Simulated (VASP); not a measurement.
# Ti2AlC (P6_3/mmc) in VASP: a series of runs, part 2 of 2

VASP 6.6.1. Earlier steps stand in the parts before.

### 4 Single point, PBEsol (strain -0.040 along x and y, +0.000 along z)

File INCAR:

```
SYSTEM = Ti2AlC
PREC = Accurate
ENCUT = 520
EDIFF = 1E-7
ISMEAR = 0
SIGMA = 0.15
LREAL = .False.
LASPH = .True.
NELM = 60
ALGO = Normal
ISIF = 2
LWAVE = .False.
LCHARG = .False.
GGA = PS
NBANDS = 41
```

File KPOINTS:

```
Automatic mesh
0
Gamma
  18 18 4
  0 0 0
```

File POSCAR:

```
Ti2AlC
1.0
    2.9163931257      0.0000000000      0.0000000000
   -1.4581965628      2.5256705343      0.0000000000
    0.0000000000      0.0000000000     13.6365022977
Ti Al C
4 2 2
Direct
    0.3333333333      0.6666666667      0.0832777519
    0.6666666667      0.3333333333      0.5832777519
    0.6666666667      0.3333333333      0.9167222481
    0.3333333333      0.6666666667      0.4167222481
    0.3333333333      0.6666666667      0.7500000000
    0.6666666667      0.3333333333      0.2500000000
    0.0000000000      0.0000000000      0.0000000000
    0.0000000000      0.0000000000      0.5000000000
```

Potentials or basis: VASP PAW PBE potentials, release 64 (Ti_sv, Al, C).

Started as:

```sh
> cat potpaw_PBE.64/Ti_sv/POTCAR potpaw_PBE.64/Al/POTCAR potpaw_PBE.64/C/POTCAR > POTCAR
> mpirun -np 1 vasp_std > vasp.out
```

OUTCAR:

```text
SYSTEM = Ti2AlC
   PREC = Accurate
   ENCUT = 520
   EDIFF = 1E-7
   ISMEAR = 0
   LREAL = .False.
   LASPH = .True.
   NELM = 60
   ISIF = 2
   GGA = PS

 ion  position               nearest neighbor table
   1  0.333  0.667  0.083-   7 2.03   7 2.03   7 2.03   3 2.83   3 2.83   3 2.83   6 2.83   6 2.83
                             6 2.83
   2  0.667  0.333  0.583-   8 2.03   8 2.03   8 2.03   4 2.83   4 2.83   4 2.83   5 2.83   5 2.83
                             5 2.83
   3  0.667  0.333  0.917-   7 2.03   7 2.03   7 2.03   1 2.83   1 2.83   1 2.83   5 2.83   5 2.83
                             5 2.83
   4  0.333  0.667  0.417-   8 2.03   8 2.03   8 2.03   2 2.83   2 2.83   2 2.83   6 2.83   6 2.83
                             6 2.83
   5  0.333  0.667  0.750-   2 2.83   3 2.83   2 2.83   3 2.83   2 2.83   3 2.83
   6  0.667  0.333  0.250-   1 2.83   4 2.83   1 2.83   4 2.83   1 2.83   4 2.83
   7  0.000  0.000  0.000-   1 2.03   3 2.03   1 2.03   3 2.03   3 2.03   1 2.03
   8  0.000  0.000  0.500-   2 2.03   4 2.03   4 2.03   2 2.03   2 2.03   4 2.03

  LATTYP: Found a hexagonal cell.
 ALAT       =     2.9163931257
 C/A-ratio  =     4.6758107395

  Lattice vectors:

 A1 = (   2.9163931257,   0.0000000000,   0.0000000000)
 A2 = (  -1.4581965628,   2.5256705343,   0.0000000000)
 A3 = (   0.0000000000,   0.0000000000,  13.6365022977)

Analysis of symmetry for initial positions (statically):
=====================================================================
 Subroutine PRICEL returns:
 Original cell was already a primitive cell.

 Routine SETGRP: Setting up the symmetry group for a
 hexagonal supercell.

 Subroutine GETGRP returns: Found 24 space group operations
 (whereof 12 operations were pure point group operations)
 out of a pool of 24 trial point group operations.

The static configuration has the point symmetry D_3d.
 The point group associated with its full space group is D_6h.

Analysis of symmetry for dynamics (positions and initial velocities):
=====================================================================
 Subroutine PRICEL returns:
 Original cell was already a primitive cell.

 Routine SETGRP: Setting up the symmetry group for a
 hexagonal supercell.

 Subroutine GETGRP returns: Found 24 space group operations
 (whereof 12 operations were pure point group operations)
 out of a pool of 24 trial point group operations.

The dynamic configuration has the point symmetry D_3d.
 The point group associated with its full space group is D_6h.

 Subroutine INISYM returns: Found 24 space group operations
 (whereof 12 operations are pure point group operations),
 and found     1 'primitive' translations

----------------------------------------------------------------------------------------

                                     Primitive cell

  volume of cell :     100.4444

  direct lattice vectors                    reciprocal lattice vectors
     2.916393126  0.000000000  0.000000000     0.342889301  0.197967230  0.000000000
    -1.458196563  2.525670534  0.000000000     0.000000000  0.395934460  0.000000000
     0.000000000  0.000000000 13.636502298     0.000000000  0.000000000  0.073332588

  length of vectors
     2.916393126  2.916393126 13.636502298     0.395934460  0.395934460  0.073332588

  position of ions in fractional coordinates (direct lattice)
[... 71 lines left out ...]
  0.388889  0.111111  0.000000     12.000000
 [... further k-points ...]
   k-points           NKPTS =    111   k-points in BZ     NKDIM =    111   number of bands    NBANDS=     41
   number of dos      NEDOS =    301   number of ions     NIONS =      8
   total plane-waves  NPLWV =  62208
   dimension x,y,z NGX =    24 NGY =   24 NGZ =  108
   dimension x,y,z NGXF=    48 NGYF=   48 NGZF=  216
   ions per type =               4   2   2
   NGX,Y,Z   is equivalent  to a cutoff of  13.68, 13.68, 13.17 a.u.
   NGXF,Y,Z  is equivalent  to a cutoff of  27.36, 27.36, 26.33 a.u.
 SYSTEM =  Ti2AlC
   PREC   = accura    normal or accurate (medium, high low for compatibility)
   ISTART =      0    job   : 0-new  1-cont  2-samecut
   ICHARG =      2    charge: 1-file 2-atom 10-const
   ISPIN  =      1    spin polarized calculation?
   LNONCOLLINEAR =      F non collinear calculations
   LSORBIT =      F    spin-orbit coupling
   LASPH  =      T    aspherical Exc in radial PAW
   ENCUT  =  520.0 eV  38.22 Ry    6.18 a.u.   5.42  5.42 25.35*2*pi/ulx,y,z
   NELM   =     60;   NELMIN=  2; NELMDL= -5     # of ELM steps
   EDIFF  = 0.1E-06   stopping-criterion for ELM
   LREAL  =      F    real-space projection
   EDIFFG = 0.1E-05   stopping-criterion for IOM
   NSW    =      0    number of steps for IOM
   IBRION =     -1    ionic relax: 0-MD 1-quasi-New 2-CG
   NFREE  =      0    steps in history (QN), initial steepest desc. (CG)
   ISIF   =      2    stress and relaxation
   ISYM   =      2    0-nonsym 1-usesym 2-fastsym
   POTIM  = 0.5000    time-step for ionic-motion
   TEBEG  =    0.0;   TEEND  =   0.0 temperature during run
   PSTRESS=    0.0 pullay stress
   NELECT =      62.0000    total number of electrons
   NUPDOWN=      -1.0000    fix difference up-down
   EMIN   =  10.00;   EMAX   =-10.00  energy-range for DOS
   EFERMI =   0.00;   METHOD = LEGACY
   ISMEAR =     0;   SIGMA  =   0.15  broadening in eV -4-tet -1-fermi 0-gaus
   EFERMI_NEDOS =   21; number of points for ismear=-14 and -15
   IALGO  =     38    algorithm
   IMIX   =      4    mixing-type and parameters
     AMIX     =   0.40;   BMIX     =  1.00
     AMIX_MAG =   1.60;   BMIX_MAG =  1.00
  volume/ion in A,a.u.               =      12.56        84.73
  Fermi-wavevector in a.u.,A,eV,Ry     =   1.393895  2.634080 26.435358  1.942944
  Thomas-Fermi vector in A             =   2.517497
   LORBIT       =      0    0 simple, 1 ext, 2 COOP (PROOUT), +10 PAW based schemes
   GGA     = PS    functional components
   LHFCALC =     F    Hartree Fock is set to
   AEXX    =    0.0000 exact exchange contribution
   IVDW    =     0    specifies the selected vdW correction
   LEPSILON=     F    determine dielectric tensor
   LRPA    =     F    only Hartree local field effects (RPA)
 non-spin polarized calculation
 Gauss-broadening in eV      SIGMA  =   0.15
  energy-cutoff  :      520.00
  volume of cell :      100.44
 maximum number of plane-waves:      2762
 NGX is ok and might be reduce to    24
   NGX = 11   NGY = 11   NGZ = 51

 number of electron      61.9999987 magnetization

 Free energy of the ion-electron system (eV)
  ---------------------------------------------------
  ext. energy  EPLUGINS =         0.00000000
  ---------------------------------------------------
  free energy    TOTEN  =       -66.39196889 eV

  energy without entropy =      -66.36148107  energy(sigma->0) =      -66.37672498

 E-fermi :   9.0101     XC(G=0): -11.9690

 val. band max:        8.9736692132   @ k =   0.1667   0.0556   0.0000
 cond. band min:       9.0135526686   @ k =   0.2778   0.0556   0.5000
 fundamental gap:      0.0398834554
 Fermi energy:         9.0101374555

 k-point     1 :       0.0000    0.0000    0.0000
  band No.  band energies     occupation
      1     -47.0388      2.00000
      2     -47.0387      2.00000
      3     -46.9374      2.00000
      4     -46.9373      2.00000
      5     -23.7888      2.00000
      6     -23.7859      2.00000
[... 1045 lines left out ...]
     40      12.6420      0.00000
     41      12.8696      0.00000

 [... further k-points ...]

------------------------ aborting loop because EDIFF is reached ----------------------------------------

  FORCE on cell =-STRESS in cart. coord.  units (eV):
  Direction    XX          YY          ZZ          XY          YZ          ZX
  --------------------------------------------------------------------------------------
  -------------------------------------------------------------------------------------
  Total       12.3666511     12.3666511      5.9261149      0.0000000      0.0000000      0.0000000
  in kB      197.2590493    197.2590493     94.5267865      0.0000000      0.0000000      0.0000000
  external PRESSURE =     163.0149617 kB  Pullay stress =       0.0000000 kB

 VOLUME and BASIS-vectors are now :
 -----------------------------------------------------------------------------
  energy-cutoff  :      520.00
  volume of cell :      100.44
      direct lattice vectors                 reciprocal lattice vectors
     2.916393126  0.000000000  0.000000000     0.342889301  0.197967230  0.000000000
    -1.458196563  2.525670534  0.000000000     0.000000000  0.395934460  0.000000000
     0.000000000  0.000000000 13.636502298     0.000000000  0.000000000  0.073332588

 POSITION                                       TOTAL-FORCE (eV/Angst)
 -----------------------------------------------------------------------------------
     -0.00000      1.68378      1.13562         0.000000      0.000000      0.730197
      1.45820      0.84189      7.95387        -0.000000     -0.000000      0.730197
      1.45820      0.84189     12.50089        -0.000000     -0.000000     -0.730197
     -0.00000      1.68378      5.68263         0.000000      0.000000     -0.730197
     -0.00000      1.68378     10.22738         0.000000     -0.000000      0.000000
      1.45820      0.84189      3.40913         0.000000      0.000000      0.000000
      0.00000      0.00000      0.00000         0.000000     -0.000000      0.000000
      0.00000      0.00000      6.81825         0.000000     -0.000000      0.000000
 -----------------------------------------------------------------------------------
    total drift:                               -0.000000      0.000000     -0.000000

  FREE ENERGIE OF THE ION-ELECTRON SYSTEM (eV)
  ---------------------------------------------------
  free  energy   TOTEN  =       -66.3919688887 eV

  energy  without entropy=      -66.3614810702  energy(sigma->0) =      -66.37672498
```

Wall time 6.8 min (1 thread of AMD EPYC 9R45 (Zen 5), shared host); peak memory 0.46 GiB.

Results:

```yaml
Free_energy: -66.3920 eV
Pressure: 16.3 GPa
Largest_force: 0.730 eV/Å
Band_gap_on_the_k_mesh: zero (bands 31 and 32 overlap by 1.98 eV)
```

Forces in eV/Å, atoms in the order of the input:
```
Ti   0.000  0.000  0.730
Ti   0.000  0.000  0.730
Ti   0.000  0.000 -0.730
Ti   0.000  0.000 -0.730
Al   0.000  0.000  0.000
Al   0.000  0.000  0.000
C    0.000  0.000  0.000
C    0.000  0.000  0.000
```

Levels at points of the mesh, in eV from the Fermi level:
| k point | band 28 | band 29 | band 30 | band 31 | band 32 | band 33 | band 34 | band 35 | band 36 | band 37 |
| --- | --- | --- | --- | --- | --- | --- | --- | --- | --- | --- |
| (0.00, 0.00, 0.00) | -1.74 | 0.14 | 0.47 | 1.06 | 1.06 | 1.07 | 1.07 | 2.13 | 2.13 | 2.17 |
| (0.50, 0.00, 0.00) | -2.35 | -1.58 | -1.50 | -0.68 | -0.64 | 1.71 | 2.31 | 2.61 | 2.81 | 3.13 |
| (0.00, 0.00, 0.50) | -2.13 | 0.32 | 0.32 | 1.07 | 1.07 | 1.07 | 1.07 | 2.15 | 2.15 | 2.15 |
| (0.50, 0.00, 0.50) | -2.45 | -1.53 | -1.53 | -0.66 | -0.66 | 2.02 | 2.02 | 2.70 | 2.70 | 3.26 |

Caveat: the cell differs from its parent crystal (strain -0.040 along x and y, +0.000 along z); the stress differs along the axes, from 9 to 20 GPa; the PAW data sets were made with another functional, which shifts forces and pressure a little.

### 5 The runs side by side

```csv
cell,gap on the mesh (eV),pressure (GPa),largest force (eV/Å)
"a = 2.795, b = 2.795, c = 14.727 Å, angles 90.0, 90.0, 120.0°, 8 atoms",none,18.5,0.34
"a = 3.038, b = 3.038, c = 12.546 Å, angles 90.0, 90.0, 120.0°, 8 atoms",none,17.7,1.45
"a = 2.916, b = 2.916, c = 13.637 Å, angles 90.0, 90.0, 120.0°, 8 atoms",none,16.3,0.73
```

Alike in all rows: task single point; level PBEsol; potentials or basis VASP PAW PBE potentials, release 64 (Ti_sv, Al, C); no spin polarisation; k mesh 18 × 18 × 4; cutoff (eV) 520; smearing gaussian 0.15 eV.

Caveats: the PAW data sets were made with another functional, which shifts forces and pressure a little; the stress differs along the axes, from -7 to 31 GPa (at least some runs); the stress differs along the axes, from 10 to 33 GPa (at least some runs); the stress differs along the axes, from 9 to 20 GPa (at least some runs).

Total energies depend on the potentials used, so only differences within one code and one set of settings carry meaning.

The gap in the log of VASP goes by the Fermi energy; the results here count the filled bands.